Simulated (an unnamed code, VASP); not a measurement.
# In2O3 in two plane-wave programs

Aim: how closely do two programs agree when they are given the same cell, functional and k mesh? The cell is taken from a series of VASP runs on this material, whose earlier steps may have relaxed, scaled or displaced it; both programs get it as it stands.

Main program and level: unnamed code; plane waves, with VASP 6.6.1 beside it; band structure at PBE, band structure at r2SCAN and band structure at r2SCAN, spin-orbit coupling.

### 1. Starting point

Symmetry: R-3c, No. 167, trigonal system. The conventional cell has a = 5.487 Å, b = 5.487 Å, c = 14.510 Å, α = 90.00°, β = 90.00°, γ = 120.00°. In has 6 O at 2.12 to 2.25 Å nearest. Nearest to O lie 4 In at 2.12 to 2.25 Å. Farther neighbours and most contacts between anions are not listed.

### 2. VASP: band structure, PBE

Levels along a path test the potential and the projectors away from the mesh points.

Lines of VASP's logs that name or quote its potential files are left out.

Contents of INCAR:

```
SYSTEM = In2O3
PREC = Accurate
ENCUT = 460
EDIFF = 1E-06
NELM = 100
ISMEAR = 0
SIGMA = 0.03
LREAL = .FALSE.
ALGO = Normal
GGA = PE
NBANDS = 68
LORBIT = 11
LWAVE = .FALSE.
LCHARG = .FALSE.
KPAR = 16
LASPH = .TRUE.
```

Contents of POSCAR:

```
In2O3
1.0
    2.7435000000      1.5839604635      4.8366666667
   -2.7435000000      1.5839604635      4.8366666667
    0.0000000000     -3.1679209270      4.8366666667
In O
4 6
Direct
    0.8570255814      0.8570255814      0.8570255814
    0.6429744186      0.6429744186      0.6429744186
    0.1429744186      0.1429744186      0.1429744186
    0.3570255814      0.3570255814      0.3570255814
    0.0459967389      0.7500000000      0.4540032611
    0.7500000000      0.4540032611      0.0459967389
    0.4540032611      0.0459967389      0.7500000000
    0.9540032611      0.2500000000      0.5459967389
    0.2500000000      0.5459967389      0.9540032611
    0.5459967389      0.9540032611      0.2500000000
```

Contents of KPOINTS:

```
Automatic mesh
0
Gamma
6 6 6
0 0 0
```

Contents of KPOINTS_OPT:

```
Line mode
8
Line-mode
Reciprocal
  0.00000000   0.00000000   0.00000000 GAMMA
  0.50000000   0.00000000   0.00000000 L

  0.50000000   0.00000000   0.00000000 L
  0.50000000   0.23816651  -0.23816651 B1

  0.76183349   0.50000000   0.23816651 B
  0.50000000   0.50000000   0.50000000 Z

  0.50000000   0.50000000   0.50000000 Z
  0.00000000   0.00000000   0.00000000 GAMMA

  0.00000000   0.00000000   0.00000000 GAMMA
  0.36908326   0.00000000  -0.36908326 X

  0.63091674   0.36908326   0.00000000 Q
  0.50000000   0.50000000   0.00000000 F

  0.50000000   0.50000000   0.00000000 F
  0.63091674   0.63091674   0.23816651 P1

  0.63091674   0.63091674   0.23816651 P1
  0.50000000   0.50000000   0.50000000 Z

  0.50000000   0.00000000   0.00000000 L
  0.76183349   0.36908326   0.36908326 P
```

PAW data sets: In_d and O (PBE family, release 64).

Started as:

```
$ mpirun -np 16 vasp_std
```

Numbers of over 12 decimals in the logs are rounded to 6 here.

Log:

```text
[banner, memory and clock lines left out]
running   16 mpi-ranks, on    1 nodes
 distrk:  each k-point on    1 cores,   16 groups
 distr:  one band on    1 cores,    1 groups

 POSCAR found type information on POSCAR InO
 POSCAR found :  2 types and      10 ions
|                                                                             |
|           W    W    AA    RRRRR   N    N  II  N    N   GGGG   !!!           |
|           W    W   A  A   R    R  NN   N  II  NN   N  G    G  !!!           |
|           W    W  A    A  R    R  N N  N  II  N N  N  G       !!!           |
|           W WW W  AAAAAA  RRRRR   N  N N  II  N  N N  G  GGG   !            |
|           WW  WW  A    A  R   R   N   NN  II  N   NN  G    G                |
|           W    W  A    A  R    R  N    N  II  N    N   GGGG   !!!           |
|                                                                             |
|     For optimal performance we recommend to set                             |
|       NCORE = 2 up to number-of-cores-per-socket                            |
|     NCORE specifies how many cores store one orbital (NPAR=cpu/NCORE).      |
|     This setting can greatly improve the performance of VASP for DFT.       |
|     The default, NCORE=1 might be grossly inefficient on modern             |
|     multi-core architectures or massively parallel machines. Do your        |
|     Unfortunately you need to use the default for GW and RPA                |
|     calculations (for HF NCORE is supported but not extensively tested      |
|     yet).                                                                   |
|                                                                             |

 LDA part: xc-table for (Slater+PW92), standard interpolation
 POSCAR, INCAR and KPOINTS ok, starting setup
 FFT: planning ... GRIDC
 FFT: planning ... GRID_SOFT
 FFT: planning ... GRID
 WAVECAR not read
 entering main loop
       N       E                     dE             d eps       ncg     rms          rms(c)
DAV:   1     0.116951029959E+04    0.11695E+04   -0.35516E+04  4716   0.173E+03
DAV:   2     0.174622915399E+03   -0.99489E+03   -0.90198E+03  4456   0.506E+02
DAV:   3    -0.495242480139E+02   -0.22415E+03   -0.21460E+03  4816   0.214E+02
DAV:   4    -0.649228511450E+02   -0.15399E+02   -0.15222E+02  5256   0.651E+01
DAV:   5    -0.653587419037E+02   -0.43589E+00   -0.43552E+00  5328   0.108E+01    0.237E+01
DAV:   6    -0.552740495393E+02    0.10085E+02   -0.22690E+01  6720   0.502E+01    0.166E+01
DAV:   7    -0.553715081149E+02   -0.97459E-01   -0.30407E+00  4628   0.923E+00    0.426E+00
DAV:   8    -0.553246467253E+02    0.46861E-01   -0.19107E-01  6232   0.232E+00    0.229E+00
DAV:   9    -0.553116885642E+02    0.12958E-01   -0.36573E-02  6408   0.199E+00    0.447E-01
DAV:  10    -0.553109012313E+02    0.78733E-03   -0.11390E-02  5856   0.980E-01    0.992E-02
DAV:  11    -0.553113766871E+02   -0.47546E-03   -0.12316E-03  5708   0.227E-01    0.674E-02
DAV:  12    -0.553114768496E+02   -0.10016E-03   -0.11978E-04  4992   0.838E-02    0.303E-02
DAV:  13    -0.553114743531E+02    0.24965E-05   -0.14879E-05  6136   0.229E-02    0.285E-02
DAV:  14    -0.553114750083E+02   -0.65517E-06   -0.15930E-06  3692   0.896E-03
   1 F= -.55311475E+02 E0= -.55311475E+02  d E =-.231153E-14
 Start KPOINTS_OPT (optional k-point list driver)
k-point batch [1-32\72]
       N       E                     dE             ncg
DAV:   1     0.298393035767E+05   -0.15984E+05     4764
DAV:   2    -0.824636435786E+03   -0.30664E+05     4400
DAV:   3    -0.765313135166E+04   -0.68285E+04     4876
DAV:   4    -0.813721198351E+04   -0.48408E+03     5324
DAV:   5    -0.815109153496E+04   -0.13880E+02     5504
DAV:   6    -0.815187058107E+04   -0.77905E+00     6204
DAV:   7    -0.815188363007E+04   -0.13049E-01     6008
DAV:   8    -0.815188403392E+04   -0.40385E-03     6212
DAV:   9    -0.815188404360E+04   -0.96775E-05     4768
DAV:  10    -0.815188404426E+04   -0.65702E-06     2864
[...]
k-point batch [65-72\72]
       N       E                     dE             ncg
DAV:   1     0.571075854632E+05   -0.81646E+04     1168
DAV:   2     0.493863663555E+05   -0.77212E+04     1104
DAV:   3     0.476471468302E+05   -0.17392E+04     1196
DAV:   4     0.475218972679E+05   -0.12525E+03     1320
DAV:   5     0.475183525922E+05   -0.35447E+01     1376
DAV:   6     0.475181557668E+05   -0.19683E+00     1496
DAV:   7     0.475181512383E+05   -0.45285E-02     1520
DAV:   8     0.475181511358E+05   -0.10252E-03     1520
DAV:   9     0.475181511332E+05   -0.25596E-05     1224
DAV:  10     0.475181511331E+05   -0.15811E-06      688
```

OUTCAR, selected parts (step 2):

```text
ion  position               nearest neighbor table
   1  0.857  0.857  0.857-   8 2.12  10 2.12   9 2.12   6 2.25   5 2.25   7 2.25   2 3.11   3 3.24
                             3 3.24   3 3.24   2 3.61   2 3.61   2 3.61   4 3.99   4 3.99   4 3.99
   2  0.643  0.643  0.643-   9 2.12  10 2.12   8 2.12   6 2.25   5 2.25   7 2.25   1 3.11   4 3.24
                             4 3.24   4 3.24   1 3.61   1 3.61   1 3.61   3 3.99   3 3.99   3 3.99
   3  0.143  0.143  0.143-   5 2.12   7 2.12   6 2.12   8 2.25   9 2.25  10 2.25   4 3.11   1 3.24
                             1 3.24   1 3.24   4 3.61   4 3.61   4 3.61   2 3.99   2 3.99   2 3.99
   4  0.357  0.357  0.357-   6 2.12   7 2.12   5 2.12   8 2.25   9 2.25  10 2.25   3 3.11   2 3.24
                             2 3.24   2 3.24   3 3.61   3 3.61   3 3.61   1 3.99   1 3.99   1 3.99
   5  0.046  0.750  0.454-   3 2.12   4 2.12   1 2.25   2 2.25
   6  0.750  0.454  0.046-   4 2.12   3 2.12   1 2.25   2 2.25
   7  0.454  0.046  0.750-   3 2.12   4 2.12   1 2.25   2 2.25
   8  0.954  0.250  0.546-   1 2.12   2 2.12   3 2.25   4 2.25
   9  0.250  0.546  0.954-   2 2.12   1 2.12   3 2.25   4 2.25
  10  0.546  0.954  0.250-   1 2.12   2 2.12   3 2.25   4 2.25

  LATTYP: Found a trigonal (rhomboedric) cell.
 ALAT       =     5.7817875648
 COS(alpha) =     0.5496857780

 Subroutine GETGRP returns: Found 12 space group operations
 (whereof  6 operations were pure point group operations)

The static configuration has the point symmetry S_6 .
 The point group associated with its full space group is D_3d.

 Found     32 irreducible k-points:

   k-points           NKPTS =     32   k-points in BZ     NKDIM =     32   number of bands    NBANDS=     68

   dimension x,y,z NGX =    40 NGY =   40 NGZ =   40
   dimension x,y,z NGXF=    80 NGYF=   80 NGZF=   80

   ENCUT  =  460.0 eV  33.81 Ry    5.81 a.u.  10.11 10.11 10.11*2*pi/ulx,y,z

   NELECT =      88.0000    total number of electrons

 k-points in reciprocal lattice and weights: Automatic mesh
   0.00000000  0.00000000  0.00000000       0.005
   0.16666667 -0.00000000  0.00000000       0.028
   0.33333333 -0.00000000  0.00000000       0.028
   0.50000000 -0.00000000  0.00000000       0.014
   0.16666667  0.16666667  0.00000000       0.028
   0.33333333  0.16666667 -0.00000000       0.056
   0.50000000  0.16666667  0.00000000       0.056
  -0.33333333  0.16666667 -0.00000000       0.056
  -0.16666667  0.16666667  0.00000000       0.028
[...]
-0.33333333  0.50000000  0.33333333       0.028
   0.50000000  0.50000000  0.50000000       0.005

 average (electrostatic) potential at core
       1 -92.9883       2 -92.9883       3 -92.9883       4 -92.9883       5 -67.7406
       6 -67.7406       7 -67.7406       8 -67.7406       9 -67.7406      10 -67.7406

 E-fermi :   5.7829

 k-point     1 :       0.0000    0.0000    0.0000
  band No.  band energies     occupation
    ...
     40       5.2366      2.00000
     41       5.3695      2.00000
     42       5.3695      2.00000
     43       5.5950      2.00000
     44       5.5950      2.00000
     45       6.9236      0.00000
     46      11.1756      0.00000
     47      11.9262      0.00000
     48      12.9425      0.00000
     49      14.8702      0.00000
    ...

 k-point     2 :       0.1667   -0.0000    0.0000
  band No.  band energies     occupation
    ...
     40       5.1369      2.00000
     41       5.3631      2.00000
     42       5.4311      2.00000
     43       5.4335      2.00000
     44       5.5741      2.00000
     45       7.8002      0.00000
     46      11.4865      0.00000
     47      11.7843      0.00000
     48      12.6594      0.00000
     49      13.8917      0.00000
    ...

 k-point     3 :       0.3333   -0.0000    0.0000
  band No.  band energies     occupation
    ...
     40       5.0009      2.00000
     41       5.0128      2.00000
     42       5.0974      2.00000
     43       5.4914      2.00000
     44       5.6287      2.00000
     45       9.2266      0.00000
     46      11.5508      0.00000
     47      11.6708      0.00000
     48      11.9524      0.00000
     49      13.5163      0.00000
    ...

  Total        6.8004760      6.8004760      6.0141721     -0.0000000     -0.0000000     -0.0000000
  in kB       86.3978997     86.3978997     76.4081564     -0.0000000     -0.0000000     -0.0000000
  external PRESSURE =      83.0679853 kB  Pullay stress =       0.0000000 kB

  energy-cutoff  :      460.00
  volume of cell :      126.11
      direct lattice vectors                 reciprocal lattice vectors
     2.743500000  1.583960463  4.836666667     0.182248952  0.105221482  0.068917988
    -2.743500000  1.583960463  4.836666667    -0.182248952  0.105221482  0.068917988
     0.000000000 -3.167920927  4.836666667     0.000000000 -0.210442963  0.068917988

 POSITION                                       TOTAL-FORCE (eV/Angst)
 -----------------------------------------------------------------------------------
      0.00000      0.00000     12.43544         0.000000     -0.000000      0.148196
      0.00000      0.00000      9.32956         0.000000     -0.000000     -0.148196
      0.00000      0.00000      2.07456         0.000000     -0.000000     -0.148196
      0.00000      0.00000      5.18044         0.000000     -0.000000      0.148196
     -1.93143     -0.17742      6.04583         0.020939      0.036268      0.000000
      0.81207      1.76138      6.04583         0.020939     -0.036268      0.000000
      1.11937     -1.58396      6.04583        -0.041878     -0.000000     -0.000000
      1.93143      0.17742      8.46417        -0.020939     -0.036268      0.000000
     -0.81207     -1.76138      8.46417        -0.020939      0.036268      0.000000
     -1.11937      1.58396      8.46417         0.041878     -0.000000     -0.000000
 -----------------------------------------------------------------------------------
    total drift:                                0.000000     -0.000000     -0.000000

  FREE ENERGIE OF THE ION-ELECTRON SYSTEM (eV)
  ---------------------------------------------------
  free  energy   TOTEN  =       -55.3114750083 eV

  energy  without entropy=      -55.3114750083  energy(sigma->0) =      -55.31147501

 total charge
# of ion       s       p       d       tot
------------------------------------------
    1        0.644   0.658  10.070  11.372
    2        0.644   0.658  10.070  11.372
    3        0.644   0.658  10.070  11.372
    4        0.644   0.658  10.070  11.372
    5        1.572   3.456   0.000   5.028
    6        1.572   3.456   0.000   5.028
    7        1.572   3.456   0.000   5.028
    8        1.572   3.456   0.000   5.028
    9        1.572   3.456   0.000   5.028
   10        1.572   3.456   0.000   5.028
--------------------------------------------------
tot         12.005  23.369  40.281  75.655

[... 3 further parts left out ...]
```

The run ends at a pressure of 8.31 GPa, with forces up to 0.15 eV/Å.

(Part 1 of 3 ends here.)

[Lines on the potential files, build, host, timing and source positions are cut from VASP's logs without a mark.]

[Logs are printed without paths, hosts, clocks, repeated set-up lines and the standing remarks that a program may print on its own settings, such as how far it seeks lower states.]

[Hosts, paths, dates, database ids (printed as entryN), source tags and the programs' standing remarks are cut or masked in the printed files.]
